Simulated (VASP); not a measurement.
# CaMg (P4/mmm) in VASP: notebook

The runs below take CaMg through single point, with r2SCAN.

Program: VASP 6.6.1. These are calculated values, not measurements. Logs are shortened: lines on timing, memory, paths and dates and some standing lists are left out, and cuts for length are marked.

## Step 1: The cell of the first run

The structure is tetragonal, space group P4/mmm (No. 123). The conventional cell has a = 3.917 Å, b = 3.917 Å, c = 3.756 Å, α = 90.00°, β = 90.00°, γ = 90.00°. Ca (site symmetry 4/mmm) has 8 Mg at 3.35 Å and 6 Ca at 3.76 to 3.92 Å within 4.4 Å. Within 4.4 Å of Mg (site symmetry 4/mmm) lie 8 Ca at 3.35 Å and 6 Mg at 3.76 to 3.92 Å.

## Step 2: Single point, r2SCAN

POSCAR reads:

```
CaMg
1.0
    3.9169770062      0.0000000000      0.0000000000
    0.0000000000      3.9169770062      0.0000000000
    0.0000000000      0.0000000000      3.7557723535
Ca Mg
1 1
Direct
    0.0000000000      0.0000000000      0.5000000000
    0.5000000000      0.5000000000      0.0000000000
```

INCAR.step1 reads:

```
ALGO = Normal
EDIFF = 1E-4
ENCUT = 520
GGA = PE
ISMEAR = 1
LASPH = T
LCHARG = F
LREAL = F
LWAVE = T
NBANDS = 13
NELM = 80
PREC = Accurate
SIGMA = 0.1
```

INCAR.step2 reads:

```
ALGO = Normal
EDIFF = 1E-6
ENCUT = 520
ISIF = 2
ISMEAR = 1
ISTART = 1
LASPH = T
LCHARG = F
LMIXTAU = T
LREAL = F
LWAVE = F
METAGGA = R2SCAN
NBANDS = 13
NELM = 80
PREC = Accurate
SIGMA = 0.1
```

KPOINTS reads:

```
k-points
0
Gamma
  6 6 6
```

Potentials or basis: VASP PAW PBE potentials, release 64 (Ca_sv, Mg).

Command:

```sh
$ cat potpaw_PBE.64/Ca_sv/POTCAR potpaw_PBE.64/Mg/POTCAR > POTCAR
$ cp INCAR.step1 INCAR
$ mpirun -np 1 vasp_std > vasp.out
$ cp INCAR.step2 INCAR
$ mpirun -np 1 vasp_std > vasp.out
```

OUTCAR:

```text
EDIFF = 1E-6
   ENCUT = 520
   ISIF = 2
   ISMEAR = 1
   ISTART = 1
   LASPH = T
   LREAL = F
   METAGGA = R2SCAN
   NELM = 80
   PREC = Accurate

 ion  position               nearest neighbor table
   1  0.000  0.000  0.500-   2 3.35   2 3.35   2 3.35   2 3.35   2 3.35   2 3.35   2 3.35   2 3.35

   2  0.500  0.500  0.000-   1 3.35   1 3.35   1 3.35   1 3.35   1 3.35   1 3.35   1 3.35   1 3.35

  LATTYP: Found a simple tetragonal cell.
 ALAT       =     3.9169770062
 C/A-ratio  =     0.9588446262

  Lattice vectors:

 A1 = (   3.9169770062,   0.0000000000,   0.0000000000)
 A2 = (   0.0000000000,   3.9169770062,   0.0000000000)
 A3 = (   0.0000000000,   0.0000000000,   3.7557723535)

Analysis of symmetry for initial positions (statically):
=====================================================================
 Subroutine PRICEL returns:
 Original cell was already a primitive cell.

 Routine SETGRP: Setting up the symmetry group for a
 simple tetragonal supercell.

 Subroutine GETGRP returns: Found 16 space group operations
 (whereof 16 operations were pure point group operations)
 out of a pool of 16 trial point group operations.

The static configuration has the point symmetry D_4h.

Analysis of symmetry for dynamics (positions and initial velocities):
=====================================================================
 Subroutine PRICEL returns:
 Original cell was already a primitive cell.

 Routine SETGRP: Setting up the symmetry group for a
 simple tetragonal supercell.

 Subroutine GETGRP returns: Found 16 space group operations
 (whereof 16 operations were pure point group operations)
 out of a pool of 16 trial point group operations.

The dynamic configuration has the point symmetry D_4h.

 Subroutine INISYM returns: Found 16 space group operations
 (whereof 16 operations are pure point group operations),
 and found     1 'primitive' translations

----------------------------------------------------------------------------------------

                                     Primitive cell

  volume of cell :      57.6237

  direct lattice vectors                    reciprocal lattice vectors
     3.916977006  0.000000000  0.000000000     0.255298920  0.000000000  0.000000000
     0.000000000  3.916977006  0.000000000     0.000000000  0.255298920  0.000000000
     0.000000000  0.000000000  3.755772353     0.000000000  0.000000000  0.266256819

  length of vectors
     3.916977006  3.916977006  3.755772353     0.255298920  0.255298920  0.266256819

  position of ions in fractional coordinates (direct lattice)
     0.000000000  0.000000000  0.500000000
     0.500000000  0.500000000  0.000000000

  ion indices of the primitive-cell ions
   primitive index   ion index
                 1           1
                 2           2

----------------------------------------------------------------------------------------

 KPOINTS: k-points

Automatic generation of k-mesh.
 Grid dimensions read from file:
 generate k-points for:    6    6    6

 Generating k-lattice:

  Cartesian coordinates                     Fractional coordinates (reciprocal lattice)
     0.042549820  0.000000000  0.000000000     0.166666667  0.000000000  0.000000000
     0.000000000  0.042549820  0.000000000     0.000000000  0.166666667  0.000000000
     0.000000000  0.000000000  0.044376137     0.000000000  0.000000000  0.166666667

  Length of vectors
     0.042549820  0.042549820  0.044376137

  Shift w.r.t. Gamma in fractional coordinates (k-lattice)
     0.000000000  0.000000000  0.000000000

 Subroutine IBZKPT returns following result:
 ===========================================

 Found     40 irreducible k-points:

 Following reciprocal coordinates:
            Coordinates               Weight
  0.000000  0.000000  0.000000      1.000000
  0.166667  0.000000  0.000000      4.000000
  0.333333  0.000000  0.000000      4.000000
  0.500000  0.000000  0.000000      2.000000
  0.166667  0.166667  0.000000      4.000000
  0.333333  0.166667  0.000000      8.000000
[... 16 lines left out ...]
  0.333333  0.000000  0.333333      8.000000
  0.500000  0.000000  0.333333      4.000000
 [... further k-points ...]
   k-points           NKPTS =     40   k-points in BZ     NKDIM =     40   number of bands    NBANDS=     13
   number of dos      NEDOS =    301   number of ions     NIONS =      2
   total plane-waves  NPLWV =  25200
   dimension x,y,z NGX =    30 NGY =   30 NGZ =   28
   dimension x,y,z NGXF=    60 NGYF=   60 NGZF=   56
   ions per type =               1   1
   NGX,Y,Z   is equivalent  to a cutoff of  12.73, 12.73, 12.39 a.u.
   NGXF,Y,Z  is equivalent  to a cutoff of  25.47, 25.47, 24.79 a.u.
 SYSTEM =  unknown system
   PREC   = accura    normal or accurate (medium, high low for compatibility)
   ISTART =      1    job   : 0-new  1-cont  2-samecut
   ICHARG =      0    charge: 1-file 2-atom 10-const
   ISPIN  =      1    spin polarized calculation?
   LNONCOLLINEAR =      F non collinear calculations
   LSORBIT =      F    spin-orbit coupling
   LASPH  =      T    aspherical Exc in radial PAW
   ENCUT  =  520.0 eV  38.22 Ry    6.18 a.u.   7.28  7.28  6.98*2*pi/ulx,y,z
   NELM   =     80;   NELMIN=  2; NELMDL=  0     # of ELM steps
   EDIFF  = 0.1E-05   stopping-criterion for ELM
   LREAL  =      F    real-space projection
[... 7 lines left out ...]
   TEBEG  =    0.0;   TEEND  =   0.0 temperature during run
   PSTRESS=    0.0 pullay stress
   NELECT =      12.0000    total number of electrons
   NUPDOWN=      -1.0000    fix difference up-down
   EMIN   =  10.00;   EMAX   =-10.00  energy-range for DOS
   EFERMI =   0.00;   METHOD = LEGACY
   ISMEAR =     1;   SIGMA  =   0.10  broadening in eV -4-tet -1-fermi 0-gaus
   EFERMI_NEDOS =   21; number of points for ismear=-14 and -15
   IALGO  =     38    algorithm
   IMIX   =      4    mixing-type and parameters
     AMIX     =   0.40;   BMIX     =  1.00
     AMIX_MAG =   1.60;   BMIX_MAG =  1.00
  volume/ion in A,a.u.               =      28.81       194.43
  Fermi-wavevector in a.u.,A,eV,Ry     =   0.970364  1.833723 12.811339  0.941607
  Thomas-Fermi vector in A             =   2.100493
   LORBIT       =      0    0 simple, 1 ext, 2 COOP (PROOUT), +10 PAW based schemes
   METAGGA = R2SCAN    functional components
   LHFCALC =     F    Hartree Fock is set to
   AEXX    =    0.0000 exact exchange contribution
   IVDW    =     0    specifies the selected vdW correction
   LEPSILON=     F    determine dielectric tensor
   LRPA    =     F    only Hartree local field effects (RPA)
 non-spin polarized calculation
 Methfessel and Paxton  Order N= 1 SIGMA  =   0.10
  energy-cutoff  :      520.00
  volume of cell :       57.62
 maximum number of plane-waves:      1570
 NGX is ok and might be reduce to    30
   NGX = 15   NGY = 15   NGZ = 13

 number of electron      12.0000000 magnetization

 Free energy of the ion-electron system (eV)
  ---------------------------------------------------
  ext. energy  EPLUGINS =         0.00000000
  ---------------------------------------------------
  free energy    TOTEN  =       -11.27518654 eV

  energy without entropy =      -11.27587296  energy(sigma->0) =      -11.27541535

 E-fermi :   2.5252     XC(G=0):  -8.9455

 val. band max:        2.5204611996   @ k =   0.3333   0.0000   0.3333
 cond. band min:       2.5409326888   @ k =   0.3333   0.3333   0.3333
 fundamental gap:      0.0204714892
 Fermi energy:         2.5252184062

 k-point     1 :       0.0000    0.0000    0.0000
  band No.  band energies     occupation
      1     -40.5144      2.00000
      2     -20.6173      2.00000
      3     -20.6173      2.00000
      4     -20.6039      2.00000
      5      -3.1257      2.00000
      6       3.6215     -0.00000
      7       3.7529     -0.00000
      8       6.8495      0.00000
      9       6.8495      0.00000
     10       6.9043      0.00000
     11       7.0891      0.00000
     12       7.0891      0.00000
     13       7.7376      0.00000

 k-point     2 :       0.1667    0.0000    0.0000
  band No.  band energies     occupation
      1     -40.5131      2.00000
      2     -20.6395      2.00000
      3     -20.6153      2.00000
      4     -20.6021      2.00000
      5      -2.8103      2.00000
      6       2.9997     -0.00000
      7       3.8961     -0.00000
      8       5.9291      0.00000
      9       6.3903      0.00000
     10       6.6747      0.00000
     11       7.1335      0.00000
     12       8.0289      0.00000
     13       8.6533      0.00000

 k-point     3 :       0.3333    0.0000    0.0000
  band No.  band energies     occupation
      1     -40.5105      2.00000
      2     -20.6836      2.00000
      3     -20.6114      2.00000
      4     -20.5984      2.00000
      5      -1.9035      2.00000
      6       1.3429      2.00000
      7       4.3219     -0.00000
      8       5.2951      0.00000
      9       5.7612      0.00000
     10       7.2000      0.00000
     11       7.2252      0.00000
     12       9.3101      0.00000
     13       9.3463      0.00000
[... 305 lines left out ...]
 k-point    23 :       0.3333    0.0000    0.3333
  band No.  band energies     occupation
      1     -40.5042      2.00000
      2     -20.6915      2.00000
      3     -20.6711      2.00000
      4     -20.6025      2.00000
      5      -0.7389      2.00000
      6       2.2601      2.00115
      7       2.5205      1.08042
      8       4.7278      0.00000
      9       5.6321      0.00000
     10       6.0452      0.00000
     11       7.6679      0.00000
     12       8.2118      0.00000
     13       9.7594      0.00000

 k-point    24 :       0.5000    0.0000    0.3333
  band No.  band energies     occupation
      1     -40.5029      2.00000
      2     -20.6920      2.00000
      3     -20.6886      2.00000
      4     -20.6005      2.00000
      5       0.0782      2.00000
      6       1.1763      2.00000
      7       3.0587     -0.00000
      8       4.1651     -0.00000
      9       5.6002      0.00000
     10       5.9867      0.00000
     11       7.8107      0.00000
     12       8.5590      0.00000
     13       9.3081      0.00000

 [... further k-points ...]

------------------------ aborting loop because EDIFF is reached ----------------------------------------

  FORCE on cell =-STRESS in cart. coord.  units (eV):
  Direction    XX          YY          ZZ          XY          YZ          ZX
  --------------------------------------------------------------------------------------
  -------------------------------------------------------------------------------------
  Total        1.0946869      1.0946869      0.8838478      0.0000000     -0.0000000      0.0000000
  in kB       30.4368150     30.4368150     24.5746182      0.0000000     -0.0000000      0.0000000
  external PRESSURE =      28.4827494 kB  Pullay stress =       0.0000000 kB

 VOLUME and BASIS-vectors are now :
 -----------------------------------------------------------------------------
  energy-cutoff  :      520.00
  volume of cell :       57.62
      direct lattice vectors                 reciprocal lattice vectors
     3.916977006  0.000000000  0.000000000     0.255298920  0.000000000  0.000000000
     0.000000000  3.916977006  0.000000000     0.000000000  0.255298920  0.000000000
     0.000000000  0.000000000  3.755772353     0.000000000  0.000000000  0.266256819

 POSITION                                       TOTAL-FORCE (eV/Angst)
 -----------------------------------------------------------------------------------
      0.00000      0.00000      1.87789         0.000000      0.000000      0.000000
      1.95849      1.95849      0.00000         0.000000      0.000000      0.000000
 -----------------------------------------------------------------------------------
    total drift:                                0.000000      0.000000      0.000000

  FREE ENERGIE OF THE ION-ELECTRON SYSTEM (eV)
  ---------------------------------------------------
  free  energy   TOTEN  =       -11.2751865412 eV

  energy  without entropy=      -11.2758729629  energy(sigma->0) =      -11.27541535
```

Wall time 80 s (1 thread of Intel Xeon 6975P-C, shared host); peak memory 0.19 GiB.

Results:

```yaml
Free_energy: -11.2752 eV
Pressure: 2.8 GPa
Band_gap_on_the_k_mesh: zero (band 6 reaches 3.62 eV, above the bottom of band 7 at 2.03 eV)
```

Stress tensor (GPa, compression positive):
```
3.04 0.00 0.00
0.00 3.04 0.00
0.00 0.00 2.46
```

Caveat: the PAW data sets were made with another functional, which shifts forces and pressure a little.

## Step 3: Single point, r2SCAN

This run uses another cell than the first one, of 29.65 Å³/atom, 1.029 times its volume.

POSCAR reads:

```
CaMg
1.0
    3.9544623174      0.0000000000      0.0000000000
    0.0000000000      3.9544623174      0.0000000000
    0.0000000000      0.0000000000      3.7917149427
Ca Mg
1 1
Direct
    0.0000000000      0.0000000000      0.5000000000
    0.5000000000      0.5000000000      0.0000000000
```

INCAR.step1 reads:

```
SYSTEM = CaMg
PREC = Accurate
ENCUT = 520
ISMEAR = 1
SIGMA = 0.1
LREAL = .False.
LASPH = .True.
NELM = 60
NBANDS = 13
GGA = PE
ALGO = Normal
EDIFF = 1E-4
LWAVE = .True.
LCHARG = .False.
```

INCAR.step2 reads:

```
SYSTEM = CaMg
PREC = Accurate
ENCUT = 520
EDIFF = 1E-6
ISMEAR = 1
SIGMA = 0.1
LREAL = .False.
LASPH = .True.
NELM = 60
ALGO = Normal
ISIF = 2
LWAVE = .False.
LCHARG = .False.
METAGGA = R2SCAN
LMIXTAU = .True.
NBANDS = 13
ISTART = 1
```

KPOINTS reads:

```
Automatic mesh
0
Gamma
  6 6 6
  0 0 0
```

Potentials or basis: VASP PAW PBE potentials, release 64 (Ca_sv, Mg).

Command:

```sh
$ cat potpaw_PBE.64/Ca_sv/POTCAR potpaw_PBE.64/Mg/POTCAR > POTCAR
$ cp INCAR.step1 INCAR
$ mpirun -np 1 vasp_std > vasp.out
$ cp INCAR.step2 INCAR
$ mpirun -np 1 vasp_std > vasp.out
```

Wall time 81 s (1 thread of Intel Xeon 6975P-C, shared host); peak memory 0.19 GiB.

It converged, with:

* Free energy: -11.2999 eV
* Pressure: 1.9 GPa
* Band gap on the k mesh: zero (band 6 reaches 3.51 eV, above the bottom of band 7 at 1.89 eV)

Stress tensor (GPa, compression positive):
```
2.01 0.00 0.00
0.00 2.01 0.00
0.00 0.00 1.57
```

Levels at points of the mesh, in eV from the Fermi level:
```csv
k point,band 3,band 4,band 5,band 6,band 7,band 8,band 9,band 10
"(0.00, 0.00, 0.00)",-23.22,-23.21,-5.58,1.12,1.24,4.21,4.21,4.30
"(0.50, 0.00, 0.00)",-23.21,-23.20,-3.25,-2.66,2.06,2.51,2.97,4.66
"(0.50, 0.50, 0.00)",-23.29,-23.19,-2.06,-0.51,-0.51,0.43,3.50,3.50
"(0.00, 0.00, 0.50)",-23.21,-23.21,-2.97,-2.53,2.15,2.53,2.53,4.55
"(0.50, 0.00, 0.50)",-23.28,-23.20,-1.85,-0.40,-0.28,0.57,3.15,3.26
"(0.50, 0.50, 0.50)",-23.27,-23.27,-0.34,-0.34,-0.33,1.95,2.97,2.97
```

Caveat: the PAW data sets were made with another functional, which shifts forces and pressure a little.
